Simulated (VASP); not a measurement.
# K2LiScF6 (Fm-3m) in VASP: single point with LDA

Aim: the single point of K2LiScF6 with LDA.

All numbers are computed with VASP 6.6.1; they aren't measurements. Logs are shortened: lines on timing, memory, paths and dates and some standing lists are left out, and cuts for length are marked.

### Step 1. The cell of the first run

The structure is cubic, space group Fm-3m (No. 225). The conventional cell has a = 8.290 Å, b = 8.290 Å, c = 8.290 Å, α = 90.00°, β = 90.00°, γ = 90.00°. K (site symmetry -43m) has 12 F at 2.93 Å and 4 Li at 3.59 Å and 4 Sc at 3.59 Å within 3.9 Å. Li (site symmetry m-3m) has 6 F at 2.11 Å within 2.8 Å. Within 2.7 Å of Sc (site symmetry m-3m) lie 6 F at 2.04 Å. Within 2.7 Å of F (site symmetry 4mm) lie 1 Sc at 2.04 Å and 1 Li at 2.11 Å.

### Step 2. Single point, LDA

INCAR

```
ALGO = Normal
EDIFF = 1E-6
ENCUT = 520
GGA = CA
ISIF = 2
ISMEAR = 0
LASPH = T
LCHARG = F
LREAL = F
LUSENCCL = F
LWAVE = F
NBANDS = 48
NELM = 60
PREC = Accurate
SIGMA = 0.01
```

KPOINTS

```
k-points
0
Gamma
  2 2 2
```

POSCAR

```
K2LiScF6
1.0
    0.0000000000      4.1448040000      4.1448040000
    4.1448040000      0.0000000000      4.1448040000
    4.1448040000      4.1448040000      0.0000000000
K Li Sc F
2 1 1 6
Direct
    0.2500000000      0.2500000000      0.2500000000
    0.7500000000      0.7500000000      0.7500000000
    0.5000000000      0.5000000000      0.5000000000
    0.0000000000      0.0000000000      0.0000000000
    0.2455870000      0.2455870000      0.7544130000
    0.2455870000      0.7544130000      0.7544130000
    0.7544130000      0.7544130000      0.2455870000
    0.2455870000      0.7544130000      0.2455870000
    0.7544130000      0.2455870000      0.7544130000
    0.7544130000      0.2455870000      0.2455870000
```

Potentials or basis: VASP PAW LDA potentials, release 64 (K_sv, Li_sv, Sc_sv, F).

Started as:

```console
$ cat potpaw_LDA.64/K_sv/POTCAR potpaw_LDA.64/Li_sv/POTCAR potpaw_LDA.64/Sc_sv/POTCAR potpaw_LDA.64/F/POTCAR > POTCAR
$ mpirun -np 1 vasp_std > vasp.out
```

OUTCAR:

```text
EDIFF = 1E-6
   ENCUT = 520
   GGA = CA
   ISIF = 2
   ISMEAR = 0
   LASPH = T
   LREAL = F
   NELM = 60
   PREC = Accurate

 ion  position               nearest neighbor table
   1  0.250  0.250  0.250-   4 3.59   4 3.59   4 3.59   4 3.59
   2  0.750  0.750  0.750-   4 3.59   4 3.59   4 3.59   4 3.59
   3  0.500  0.500  0.500-   5 2.11   6 2.11   7 2.11   8 2.11   9 2.11  10 2.11
   4  0.000  0.000  0.000-   5 2.04   6 2.04   7 2.04   8 2.04   9 2.04  10 2.04   2 3.59   2 3.59
                             2 3.59   1 3.59   1 3.59   1 3.59   2 3.59   1 3.59
   5  0.246  0.246  0.754-   4 2.04   3 2.11
   6  0.246  0.754  0.754-   4 2.04   3 2.11
   7  0.754  0.754  0.246-   4 2.04   3 2.11
   8  0.246  0.754  0.246-   4 2.04   3 2.11
   9  0.754  0.246  0.754-   4 2.04   3 2.11
  10  0.754  0.246  0.246-   4 2.04   3 2.11

  LATTYP: Found a face centered cubic cell.
 ALAT       =     8.2896080000

  Lattice vectors:

 A1 = (   0.0000000000,   4.1448040000,   4.1448040000)
 A2 = (   4.1448040000,   0.0000000000,   4.1448040000)
 A3 = (   4.1448040000,   4.1448040000,   0.0000000000)

Analysis of symmetry for initial positions (statically):
=====================================================================
 Subroutine PRICEL returns:
 Original cell was already a primitive cell.

 Routine SETGRP: Setting up the symmetry group for a
 face centered cubic supercell.

 Subroutine GETGRP returns: Found 48 space group operations
 (whereof 48 operations were pure point group operations)
 out of a pool of 48 trial point group operations.

The static configuration has the point symmetry O_h .

Analysis of symmetry for dynamics (positions and initial velocities):
=====================================================================
 Subroutine PRICEL returns:
 Original cell was already a primitive cell.

 Routine SETGRP: Setting up the symmetry group for a
 face centered cubic supercell.

 Subroutine GETGRP returns: Found 48 space group operations
 (whereof 48 operations were pure point group operations)
 out of a pool of 48 trial point group operations.

The dynamic configuration has the point symmetry O_h .

 Subroutine INISYM returns: Found 48 space group operations
 (whereof 48 operations are pure point group operations),
 and found     1 'primitive' translations

----------------------------------------------------------------------------------------

                                     Primitive cell

  volume of cell :     142.4105

  direct lattice vectors                    reciprocal lattice vectors
     0.000000000  4.144804000  4.144804000    -0.120632966  0.120632966  0.120632966
     4.144804000  0.000000000  4.144804000     0.120632966 -0.120632966  0.120632966
     4.144804000  4.144804000  0.000000000     0.120632966  0.120632966 -0.120632966

  length of vectors
     5.861638030  5.861638030  5.861638030     0.208942426  0.208942426  0.208942426

  position of ions in fractional coordinates (direct lattice)
     0.250000000  0.250000000  0.250000000
     0.750000000  0.750000000  0.750000000
     0.500000000  0.500000000  0.500000000
     0.000000000  0.000000000  0.000000000
     0.245587000  0.245587000  0.754413000
     0.245587000  0.754413000  0.754413000
     0.754413000  0.754413000  0.245587000
     0.245587000  0.754413000  0.245587000
     0.754413000  0.245587000  0.754413000
     0.754413000  0.245587000  0.245587000

  ion indices of the primitive-cell ions
   primitive index   ion index
                 1           1
                 2           2
                 3           3
                 4           4
                 5           5
                 6           6
                 7           7
                 8           8
                 9           9
                10          10

----------------------------------------------------------------------------------------

 KPOINTS: k-points

Automatic generation of k-mesh.
 Grid dimensions read from file:
 generate k-points for:    2    2    2

 Generating k-lattice:

  Cartesian coordinates                     Fractional coordinates (reciprocal lattice)
    -0.060316483  0.060316483  0.060316483     0.500000000  0.000000000  0.000000000
     0.060316483 -0.060316483  0.060316483     0.000000000  0.500000000  0.000000000
     0.060316483  0.060316483 -0.060316483     0.000000000  0.000000000  0.500000000

  Length of vectors
     0.104471213  0.104471213  0.104471213

  Shift w.r.t. Gamma in fractional coordinates (k-lattice)
     0.000000000  0.000000000  0.000000000

 Subroutine IBZKPT returns following result:
 ===========================================

 Found      3 irreducible k-points:

 Following reciprocal coordinates:
            Coordinates               Weight
  0.000000  0.000000  0.000000      1.000000
  0.500000  0.000000  0.000000      4.000000
  0.500000  0.500000  0.000000      3.000000
   k-points           NKPTS =      3   k-points in BZ     NKDIM =      3   number of bands    NBANDS=     48
   number of dos      NEDOS =    301   number of ions     NIONS =     10
   total plane-waves  NPLWV = 110592
   dimension x,y,z NGX =    48 NGY =   48 NGZ =   48
   dimension x,y,z NGXF=    96 NGYF=   96 NGZF=   96
   ions per type =               2   1   1   6
   NGX,Y,Z   is equivalent  to a cutoff of  13.61, 13.61, 13.61 a.u.
   NGXF,Y,Z  is equivalent  to a cutoff of  27.23, 27.23, 27.23 a.u.
 SYSTEM =  unknown system
   PREC   = accura    normal or accurate (medium, high low for compatibility)
   ISTART =      0    job   : 0-new  1-cont  2-samecut
   ICHARG =      2    charge: 1-file 2-atom 10-const
   ISPIN  =      1    spin polarized calculation?
   LNONCOLLINEAR =      F non collinear calculations
   LSORBIT =      F    spin-orbit coupling
   LASPH  =      T    aspherical Exc in radial PAW
   ENCUT  =  520.0 eV  38.22 Ry    6.18 a.u.  10.90 10.90 10.90*2*pi/ulx,y,z
   NELM   =     60;   NELMIN=  2; NELMDL= -5     # of ELM steps
   EDIFF  = 0.1E-05   stopping-criterion for ELM
   LREAL  =      F    real-space projection
   EDIFFG = 0.1E-04   stopping-criterion for IOM
   NSW    =      0    number of steps for IOM
   IBRION =     -1    ionic relax: 0-MD 1-quasi-New 2-CG
   NFREE  =      0    steps in history (QN), initial steepest desc. (CG)
   ISIF   =      2    stress and relaxation
   ISYM   =      2    0-nonsym 1-usesym 2-fastsym
   POTIM  = 0.5000    time-step for ionic-motion
   TEBEG  =    0.0;   TEEND  =   0.0 temperature during run
   PSTRESS=    0.0 pullay stress
   NELECT =      74.0000    total number of electrons
   NUPDOWN=      -1.0000    fix difference up-down
   EMIN   =  10.00;   EMAX   =-10.00  energy-range for DOS
   EFERMI =   0.00;   METHOD = LEGACY
   ISMEAR =     0;   SIGMA  =   0.01  broadening in eV -4-tet -1-fermi 0-gaus
   EFERMI_NEDOS =   21; number of points for ismear=-14 and -15
   IALGO  =     38    algorithm
   IMIX   =      4    mixing-type and parameters
     AMIX     =   0.40;   BMIX     =  1.00
     AMIX_MAG =   1.60;   BMIX_MAG =  1.00
  volume/ion in A,a.u.               =      14.24        96.10
  Fermi-wavevector in a.u.,A,eV,Ry     =   1.316148  2.487159 23.568633  1.732246
  Thomas-Fermi vector in A             =   2.446281
   LORBIT       =      0    0 simple, 1 ext, 2 COOP (PROOUT), +10 PAW based schemes
   GGA     = CA    functional components
   LHFCALC =     F    Hartree Fock is set to
   AEXX    =    0.0000 exact exchange contribution
   IVDW    =     0    specifies the selected vdW correction
   LEPSILON=     F    determine dielectric tensor
   LRPA    =     F    only Hartree local field effects (RPA)
 non-spin polarized calculation
 Gauss-broadening in eV      SIGMA  =   0.01
  energy-cutoff  :      520.00
  volume of cell :      142.41
 maximum number of plane-waves:      3860
 NGX is ok and might be reduce to    48
   NGX = 21   NGY = 21   NGZ = 21

 number of electron      73.9999975 magnetization

 Free energy of the ion-electron system (eV)
  ---------------------------------------------------
  ext. energy  EPLUGINS =         0.00000000
  ---------------------------------------------------
  free energy    TOTEN  =       -58.87133840 eV

  energy without entropy =      -58.87133840  energy(sigma->0) =      -58.87133840

 E-fermi :  -2.5161     XC(G=0):  -9.8746

 val. band max:       -2.6600800331   @ k =   0.0000   0.0000   0.0000
 cond. band min:       4.0344429653   @ k =   0.0000   0.0000   0.0000
 fundamental gap:      6.6945229985
 Fermi energy:        -2.5161017886

 k-point     1 :       0.0000    0.0000    0.0000
  band No.  band energies     occupation
      1     -47.9880      2.00000
      2     -42.5804      2.00000
      3     -28.0333      2.00000
      4     -27.9971      2.00000
      5     -27.2243      2.00000
      6     -27.2243      2.00000
[... 40 lines left out ...]
     47       7.4741      0.00000
     48       7.4741      0.00000

 k-point     2 :       0.5000    0.0000    0.0000
  band No.  band energies     occupation
      1     -47.9880      2.00000
      2     -42.5804      2.00000
      3     -28.0178      2.00000
      4     -28.0128      2.00000
      5     -27.2236      2.00000
      6     -27.2236      2.00000
[... 40 lines left out ...]
     47       8.3596      0.00000
     48       8.3596      0.00000

 k-point     3 :       0.5000    0.5000    0.0000
  band No.  band energies     occupation
      1     -47.9880      2.00000
      2     -42.5805      2.00000
      3     -28.0246      2.00000
      4     -28.0060      2.00000
      5     -27.2253      2.00000
      6     -27.2253      2.00000
[... 40 lines left out ...]
     47       8.4270      0.00000
     48       9.0003      0.00000

------------------------ aborting loop because EDIFF is reached ----------------------------------------

  FORCE on cell =-STRESS in cart. coord.  units (eV):
  Direction    XX          YY          ZZ          XY          YZ          ZX
  --------------------------------------------------------------------------------------
  -------------------------------------------------------------------------------------
  Total       -6.0389016     -6.0389016     -6.0389016      0.0000000      0.0000000     -0.0000000
  in kB      -67.9401566    -67.9401566    -67.9401566      0.0000000      0.0000000     -0.0000000
  external PRESSURE =     -67.9401566 kB  Pullay stress =       0.0000000 kB

 VOLUME and BASIS-vectors are now :
 -----------------------------------------------------------------------------
  energy-cutoff  :      520.00
  volume of cell :      142.41
      direct lattice vectors                 reciprocal lattice vectors
     0.000000000  4.144804000  4.144804000    -0.120632966  0.120632966  0.120632966
     4.144804000  0.000000000  4.144804000     0.120632966 -0.120632966  0.120632966
     4.144804000  4.144804000  0.000000000     0.120632966  0.120632966 -0.120632966

 POSITION                                       TOTAL-FORCE (eV/Angst)
 -----------------------------------------------------------------------------------
      2.07240      2.07240      2.07240         0.000000     -0.000000     -0.000000
      6.21721      6.21721      6.21721        -0.000000      0.000000      0.000000
      4.14480      4.14480      4.14480         0.000000     -0.000000     -0.000000
      0.00000      0.00000      0.00000         0.000000     -0.000000     -0.000000
      4.14480      4.14480      2.03582         0.000000      0.000000     -0.302957
      6.25379      4.14480      4.14480         0.302957      0.000000     -0.000000
      4.14480      4.14480      6.25379         0.000000      0.000000      0.302957
      4.14480      2.03582      4.14480         0.000000     -0.302957     -0.000000
      4.14480      6.25379      4.14480         0.000000      0.302957     -0.000000
      2.03582      4.14480      4.14480        -0.302957      0.000000     -0.000000
 -----------------------------------------------------------------------------------
    total drift:                                0.000000      0.000000      0.000000

  FREE ENERGIE OF THE ION-ELECTRON SYSTEM (eV)
  ---------------------------------------------------
  free  energy   TOTEN  =       -58.8713384038 eV

  energy  without entropy=      -58.8713384038  energy(sigma->0) =      -58.87133840
```

Wall time 22 s (1 × NVIDIA H100 80GB with 1 thread of AMD EPYC 7R13 (Zen 3), shared host); peak memory 1.4 GiB.

What came out:

```yaml
Free_energy: -58.8713 eV
Largest_force: 0.303 eV/Å
Band_gap_on_the_k_mesh: 6.69 eV, direct
```

Forces in eV/Å, atoms in the order of the input:
```
K    0.000  0.000  0.000
K    0.000  0.000  0.000
Li   0.000  0.000  0.000
Sc   0.000  0.000  0.000
F    0.000  0.000 -0.303
F    0.303  0.000  0.000
F    0.000  0.000  0.303
F    0.000 -0.303  0.000
F    0.000  0.303  0.000
F   -0.303  0.000  0.000
```

Levels at points of the mesh, in eV from the valence-band top:
```csv
k point,band 35,band 36,band 37,band 38,band 39,band 40
"(0.00, 0.00, 0.00)",0.00,0.00,0.00,6.69,6.69,6.69
"(0.50, 0.00, 0.00)",-0.30,-0.30,-0.22,6.76,6.78,6.78
"(0.50, 0.50, 0.00)",-0.40,-0.40,-0.02,6.75,6.86,6.86
```

Caveat: the k points lie up to 0.66 Å⁻¹ apart; the cutoff is under 1.25 times the usual one of these potentials, so pressure, stress and relaxed cells hold a basis-set (Pulay) error. A k mesh can miss the band edges.
